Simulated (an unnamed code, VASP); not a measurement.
# Cross-check of GdZn between VASP and the unnamed code, part 2 of 3

Aim: how closely do two programs agree when they are given the same cell, functional and k mesh? The cell is taken from a series of VASP runs on this material, whose earlier steps may have relaxed, scaled or displaced it; both programs get it as it stands.

VASP 6.6.1 and the unnamed code.

So far: Set-up; the unnamed code: relaxation of cell and atoms, PBEsol with D3(BJ).

**3. VASP: relaxation of cell and atoms, PBEsol with D3(BJ)**

Level of this step: PBEsol with D3(BJ), spin-polarised from a ferromagnetic start (one magnetic atom a cell); plane waves and PAW (Gd, Zn) (VASP).

The same cell, functional, mesh and smearing now go to VASP, with its own data sets and cutoff.

Lines of VASP's logs that name or quote its potential files are left out.

The input, INCAR:

```
SYSTEM = GdZn
PREC = Accurate
ENCUT = 450
EDIFF = 1E-06
NELM = 150
ISMEAR = 1
SIGMA = 0.15
LREAL = .FALSE.
ALGO = Normal
GGA = PS
IVDW = 12
NBANDS = 27
ISPIN = 2
MAGMOM = 7 0
LASPH = .TRUE.
LMAXMIX = 6
AMIX = 0.2
BMIX = 1E-04
AMIX_MAG = 0.8
BMIX_MAG = 1E-04
LORBIT = 11
LWAVE = .FALSE.
LCHARG = .FALSE.
KPAR = 4
IBRION = 2
NSW = 50
ISIF = 3
EDIFFG = -0.006
```

The input, POSCAR:

```
GdZn
1.0
    3.4701770741      0.0000000000      0.0000000000
    0.0000000000      3.4701770741      0.0000000000
    0.0000000000      0.0000000000      3.4701770741
Gd Zn
1 1
Direct
    0.0000000000      0.0000000000      0.0000000000
    0.5000000000      0.5000000000      0.5000000000
```

The input, KPOINTS:

```
Automatic mesh
0
Gamma
12 12 12
0 0 0
```

The projector-augmented-wave data sets are Gd and Zn (PBE family, release 64).

On the command line:

```sh
> mpirun -np 4 vasp_std
```

Numbers of over 12 decimals in the logs are rounded to 6 here.

The log of the run:

```text
[banner, memory and clock lines left out]
running    4 mpi-ranks, on    1 nodes
 distrk:  each k-point on    1 cores,    4 groups
 distr:  one band on    1 cores,    1 groups

 POSCAR found type information on POSCAR GdZn
 POSCAR found :  2 types and       2 ions
|                                                                             |
|               ----> ADVICE to this user running VASP <----                  |
|                                                                             |
|     You enforced a specific xc type in the INCAR file but a different       |
|     [... a line on the potential file left out ...]
|     I HOPE YOU KNOW WHAT YOU ARE DOING!                                     |
|                                                                             |

 LDA part: xc-table for (Slater+PW92), standard interpolation
 POSCAR, INCAR and KPOINTS ok, starting setup
 FFT: planning ... GRIDC
 FFT: planning ... GRID_SOFT
 FFT: planning ... GRID
 WAVECAR not read
 entering main loop
       N       E                     dE             d eps       ncg     rms          rms(c)
DAV:   1     0.160600134543E+03    0.16060E+03   -0.10221E+04 12363   0.493E+03
DAV:   2     0.115966200207E+02   -0.14900E+03   -0.12796E+03 11291   0.370E+02
DAV:   3    -0.980564379232E+01   -0.21402E+02   -0.20814E+02 12638   0.119E+02
DAV:   4    -0.124443650433E+02   -0.26387E+01   -0.26196E+01 17804   0.293E+01
DAV:   5    -0.125626568798E+02   -0.11829E+00   -0.11815E+00 15820   0.755E+00    0.438E+01
DAV:   6    -0.140569472934E+02   -0.14943E+01   -0.39404E+00 12439   0.629E+01    0.315E+01
DAV:   7    -0.142893501494E+02   -0.23240E+00   -0.76651E-01 15968   0.151E+01    0.334E+01
DAV:   8    -0.142937684961E+02   -0.44183E-02   -0.43130E-02 11621   0.107E+00    0.343E+01
DAV:   9    -0.142729223066E+02    0.20846E-01   -0.17656E-02 14456   0.207E+00    0.348E+01
DAV:  10    -0.142692362975E+02    0.36860E-02   -0.47571E-03 14840   0.939E-01    0.325E+01
DAV:  11    -0.142759479753E+02   -0.67117E-02   -0.77743E-03 13217   0.127E+00    0.257E+01
DAV:  12    -0.142835444056E+02   -0.75964E-02   -0.12250E-02 14692   0.178E+00    0.997E+00
DAV:  13    -0.142833051155E+02    0.23929E-03   -0.33621E-03 13959   0.647E-01    0.178E+00
DAV:  14    -0.142833289064E+02   -0.23791E-04   -0.41568E-04 16320   0.223E-01    0.334E-01
DAV:  15    -0.142833348606E+02   -0.59542E-05   -0.20011E-05 14579   0.368E-02    0.230E-01
DAV:  16    -0.142833289288E+02    0.59318E-05   -0.19970E-05 13980   0.436E-02    0.104E-01
DAV:  17    -0.142833320634E+02   -0.31346E-05   -0.33867E-06 12185   0.124E-02    0.700E-02
DAV:  18    -0.142833330987E+02   -0.10353E-05   -0.77860E-07  6951   0.880E-03    0.160E-02
DAV:  19    -0.142833332016E+02   -0.10291E-06   -0.29716E-07  6620   0.715E-03
   1 F= -.15273829E+02 E0= -.15273400E+02  d E =-.152738E+02  mag=     7.4402
 curvature:   0.00 expect dE= 0.000E+00 dE for cont linesearch  0.000E+00
 trial: gam= 0.00000 g(F)=  0.000E+00 g(S)=  0.360E-03 ort = 0.000E+00 (trialstep = 0.100E+01)
 search vector abs. value=  0.360E-03
 bond charge predicted
       N       E                     dE             d eps       ncg     rms          rms(c)
DAV:   1    -0.142966727776E+02   -0.13340E-01   -0.13167E-01 12842   0.722E+00    0.566E+00
DAV:   2    -0.142813359571E+02    0.15337E-01   -0.31412E-02 12098   0.491E+00    0.172E+00
DAV:   3    -0.142792889168E+02    0.20470E-02   -0.44546E-03 15360   0.132E+00    0.147E+00
DAV:   4    -0.142787651101E+02    0.52381E-03   -0.58609E-04 16622   0.342E-01    0.249E-01
DAV:   5    -0.142783419412E+02    0.42317E-03   -0.70774E-04 15857   0.564E-01    0.903E-01
DAV:   6    -0.142781873406E+02    0.15460E-03   -0.31031E-04 14898   0.156E-01    0.707E-01
DAV:   7    -0.142781894825E+02   -0.21419E-05   -0.25059E-05 12069   0.203E-02    0.694E-01
DAV:   8    -0.142781904898E+02   -0.10072E-05   -0.41421E-06 12560   0.174E-02    0.604E-01
DAV:   9    -0.142781906060E+02   -0.11622E-06   -0.21512E-05 13610   0.110E-01    0.911E-02
DAV:  10    -0.142781926029E+02   -0.19969E-05   -0.57275E-06 13284   0.280E-02    0.125E-01
DAV:  11    -0.142781926514E+02   -0.48491E-07   -0.94047E-07  7253   0.280E-02
   2 F= -.15273950E+02 E0= -.15273527E+02  d E =-.120988E-03  mag=     7.4397
 trial-energy change:   -0.000121  1 .order   -0.000130   -0.000360    0.000101
 step:   0.7608(harm=  0.7819)  dis= 0.00000  next Energy=   -15.273962 (dE=-0.133E-03)
 bond charge predicted
       N       E                     dE             d eps       ncg     rms          rms(c)
DAV:   1    -0.142806012208E+02   -0.24086E-02   -0.75862E-03 12689   0.174E+00    0.144E+00
DAV:   2    -0.142796286496E+02    0.97257E-03   -0.22192E-03 11905   0.139E+00    0.435E-01
DAV:   3    -0.142795399570E+02    0.88693E-04   -0.21128E-04 16286   0.207E-01    0.369E-01
DAV:   4    -0.142795045067E+02    0.35450E-04   -0.25274E-05 16167   0.779E-02    0.641E-02
DAV:   5    -0.142794821783E+02    0.22328E-04   -0.19562E-05 16659   0.649E-02    0.166E-01
DAV:   6    -0.142794712963E+02    0.10882E-04   -0.10968E-05 13517   0.269E-02    0.122E-01
DAV:   7    -0.142794706586E+02    0.63773E-06   -0.27330E-06  9602   0.948E-03
   3 F= -.15273965E+02 E0= -.15273540E+02  d E =-.135996E-03  mag=     7.4392
 curvature:  -0.39 expect dE=-0.138E-06 dE for cont linesearch -0.138E-06
 trial: gam=-0.03046 g(F)=  0.626E-65 g(S)=  0.356E-06 ort = 0.113E-04 (trialstep = 0.952E+00)
 search vector abs. value=  0.453E-09
 reached required accuracy - stopping structural energy minimisation
```

OUTCAR, selected parts (step 3):

```text
ion  position               nearest neighbor table
   1  0.000  0.000  0.000-   2 3.01   2 3.01   2 3.01   2 3.01   2 3.01   2 3.01   2 3.01   2 3.01

  LATTYP: Found a simple cubic cell.
 ALAT       =     3.4701770741

 Subroutine GETGRP returns: Found 48 space group operations
 (whereof 48 operations were pure point group operations)

The static configuration has the point symmetry O_h .

 Found     84 irreducible k-points:

   k-points           NKPTS =     84   k-points in BZ     NKDIM =     84   number of bands    NBANDS=     27

   dimension x,y,z NGX =    24 NGY =   24 NGZ =   24
   dimension x,y,z NGXF=    48 NGYF=   48 NGZF=   48

   ENCUT  =  450.0 eV  33.07 Ry    5.75 a.u.   6.00  6.00  6.00*2*pi/ulx,y,z

   NELECT =      30.0000    total number of electrons

 k-points in reciprocal lattice and weights: Automatic mesh
   0.00000000  0.00000000  0.00000000       0.001
   0.08333333  0.00000000  0.00000000       0.003
   0.16666667  0.00000000  0.00000000       0.003
   0.25000000  0.00000000  0.00000000       0.003
   0.33333333  0.00000000  0.00000000       0.003
   0.41666667  0.00000000  0.00000000       0.003
   0.50000000  0.00000000  0.00000000       0.002
   0.08333333  0.08333333  0.00000000       0.007
   0.16666667  0.08333333  0.00000000       0.014
[...]
0.50000000  0.50000000  0.41666667       0.003
   0.50000000  0.50000000  0.50000000       0.001

 Edisp (eV)   -0.99576

 average (electrostatic) potential at core
       1 -41.7967       2 -35.7955

 E-fermi :   3.4319

 spin component 1
 k-point     1 :       0.0000    0.0000    0.0000
  band No.  band energies     occupation
    ...
     15      -0.9596      1.00000
     16      -0.9596      1.00000
     17      -0.9129      1.00000
     18       2.8391      1.00000
     19       2.8391      1.00000
     20       8.2571      0.00000
     21       8.2571      0.00000
     22       8.2571      0.00000
     23       8.7946      0.00000
     24       8.7946      0.00000
    ...

 k-point     2 :       0.0833    0.0000    0.0000
  band No.  band energies     occupation
    ...
     15      -0.9556      1.00000
     16      -0.9556      1.00000
     17      -0.9120      1.00000
     18       2.8646      1.00000
     19       2.8699      1.00000
     20       7.4539      0.00000
     21       7.4539      0.00000
     22       8.2675      0.00000
     23       8.3928      0.00000
     24       9.6524      0.00000
    ...

 k-point     3 :       0.1667    0.0000    0.0000
  band No.  band energies     occupation
    ...
     15      -0.9428      1.00000
     16      -0.9428      1.00000
     17      -0.9097      1.00000
     18       2.8426      1.00000
     19       2.9368      1.00002
     20       6.5340      0.00000
     21       6.5340      0.00000
     22       7.7623      0.00000
     23       8.2961      0.00000
     24      10.7462      0.00000
    ...

 k-point     4 :       0.2500    0.0000    0.0000
  band No.  band energies     occupation
    ...
     15      -0.9232      1.00000
     16      -0.9232      1.00000
     17      -0.9068      1.00000
     18       2.4694      1.00000
     19       3.0416      1.00073
     20       5.7531     -0.00000
     21       5.7531     -0.00000
     22       7.6598      0.00000
     23       8.3359      0.00000
     24      11.8533      0.00000
    ...

 k-point     5 :       0.3333    0.0000    0.0000
  band No.  band energies     occupation
    ...
     15      -0.9037      1.00000
     16      -0.9015      1.00000
     17      -0.9015      1.00000
     18       1.6698      1.00000
     19       3.1549      1.01271
     20       5.1601     -0.00000
     21       5.1601     -0.00000
     22       8.2884      0.00000
     23       8.3766      0.00000
     24      12.3800      0.00000
    ...

 k-point     6 :       0.4167    0.0000    0.0000
  band No.  band energies     occupation
    ...
     15      -0.9015      1.00000
     16      -0.8843      1.00000
     17      -0.8843      1.00000
     18       0.6638      1.00000
     19       3.2440      1.03535
     20       4.7892     -0.00000
     21       4.7892     -0.00000
     22       8.4071      0.00000
     23       9.3103      0.00000
     24      11.8313      0.00000
    ...

 Edisp (eV)   -0.99449

  Total      -0.00222    -0.00222    -0.00222     0.00000     0.00000     0.00000
  in kB      -0.08543    -0.08543    -0.08543     0.00000     0.00000     0.00000
  external pressure =       -0.09 kB  Pullay stress =        0.00 kB

  energy-cutoff  :      450.00
  volume of cell :       41.63
      direct lattice vectors                 reciprocal lattice vectors
     3.465683608  0.000000000  0.000000000     0.288543362 -0.000000000  0.000000000
     0.000000000  3.465683608  0.000000000    -0.000000000  0.288543362  0.000000000
    -0.000000000 -0.000000000  3.465683608    -0.000000000 -0.000000000  0.288543362

 POSITION                                       TOTAL-FORCE (eV/Angst)
 -----------------------------------------------------------------------------------
      0.00000      0.00000      0.00000        -0.000000      0.000000      0.000000
      1.73284      1.73284      1.73284         0.000000     -0.000000      0.000000
 -----------------------------------------------------------------------------------
    total drift:                                0.000000      0.000000     -0.000000

  FREE ENERGIE OF THE ION-ELECTRON SYSTEM (eV)
  ---------------------------------------------------
  free  energy   TOTEN  =       -15.2739647983 eV

  energy  without entropy=      -15.2726904011  energy(sigma->0) =      -15.27354000

 reached required accuracy - stopping structural energy minimisation

 total charge
# of ion       s       p       d       f       tot
--------------------------------------------------
    1        2.055   5.570   0.632   6.991  15.248
    2        0.712   0.451   9.688   0.000  10.851
--------------------------------------------------
tot          2.768   6.021  10.320   6.991  26.099

 magnetization (x)
# of ion       s       p       d       f       tot
--------------------------------------------------
    1        0.003  -0.056   0.204   6.791   6.941
    2       -0.024   0.019   0.015   0.000   0.009
--------------------------------------------------
tot         -0.022  -0.037   0.219   6.791   6.950

[... 6 further parts left out ...]
```

The cell holds one magnetic atom, so no antiferromagnetic order fits into it. Without U or exact exchange, f electrons of an open shell come out too delocalised. Dispersion corrections of this kind ignore metallic screening and tend to overbind metals.

**4. Differences**

Known differences besides the potentials themselves: both relaxations stop at a tolerance, which leaves soft axes loose, and VASP keeps its plane-wave basis; the cutoff is 420 eV in the unnamed code and 450 eV in VASP; the unnamed code makes its cores anew for this functional, VASP keeps those of its PBE data sets; the unnamed code adds a Pulay correction to the stress that steers its cell, VASP none; site moments are counted in spheres of each program's own size. Total energies have different zeros and are not compared.

Both answers:

| quantity | unnamed code | VASP | difference |
| --- | --- | --- | --- |
| volume (Å³) | 41.71 | 41.63 | +0.21 % |
| edge a after relaxation, in the typed setting (Å) | 3.468 | 3.466 | +0.07 % |
| total moment (μB) | 7.44 | 7.44 | 0.00 |
| moment on Gd1 (μB) | 7.12 | 6.94 | +0.18 |

VASP's last cycles still show a density residual of 1e-02, so its state may not be settled. The walks stopped with 0.04 GPa left in the unnamed code and -0.01 GPa in VASP; each walk ends within a tolerance, so the volume difference is uncertain by about these residues over the bulk modulus, most in soft cells.

(Continued in part 3 of 3.)

[Lines on the potential files, build, host, timing and source positions are cut from VASP's logs without a mark.]

[Logs are printed without paths, hosts, clocks, repeated set-up lines and the standing remarks that a program may print on its own settings, such as how far it seeks lower states.]

[Hosts, paths, dates, database ids (printed as entryN), source tags and the programs' standing remarks are cut or masked in the printed files.]
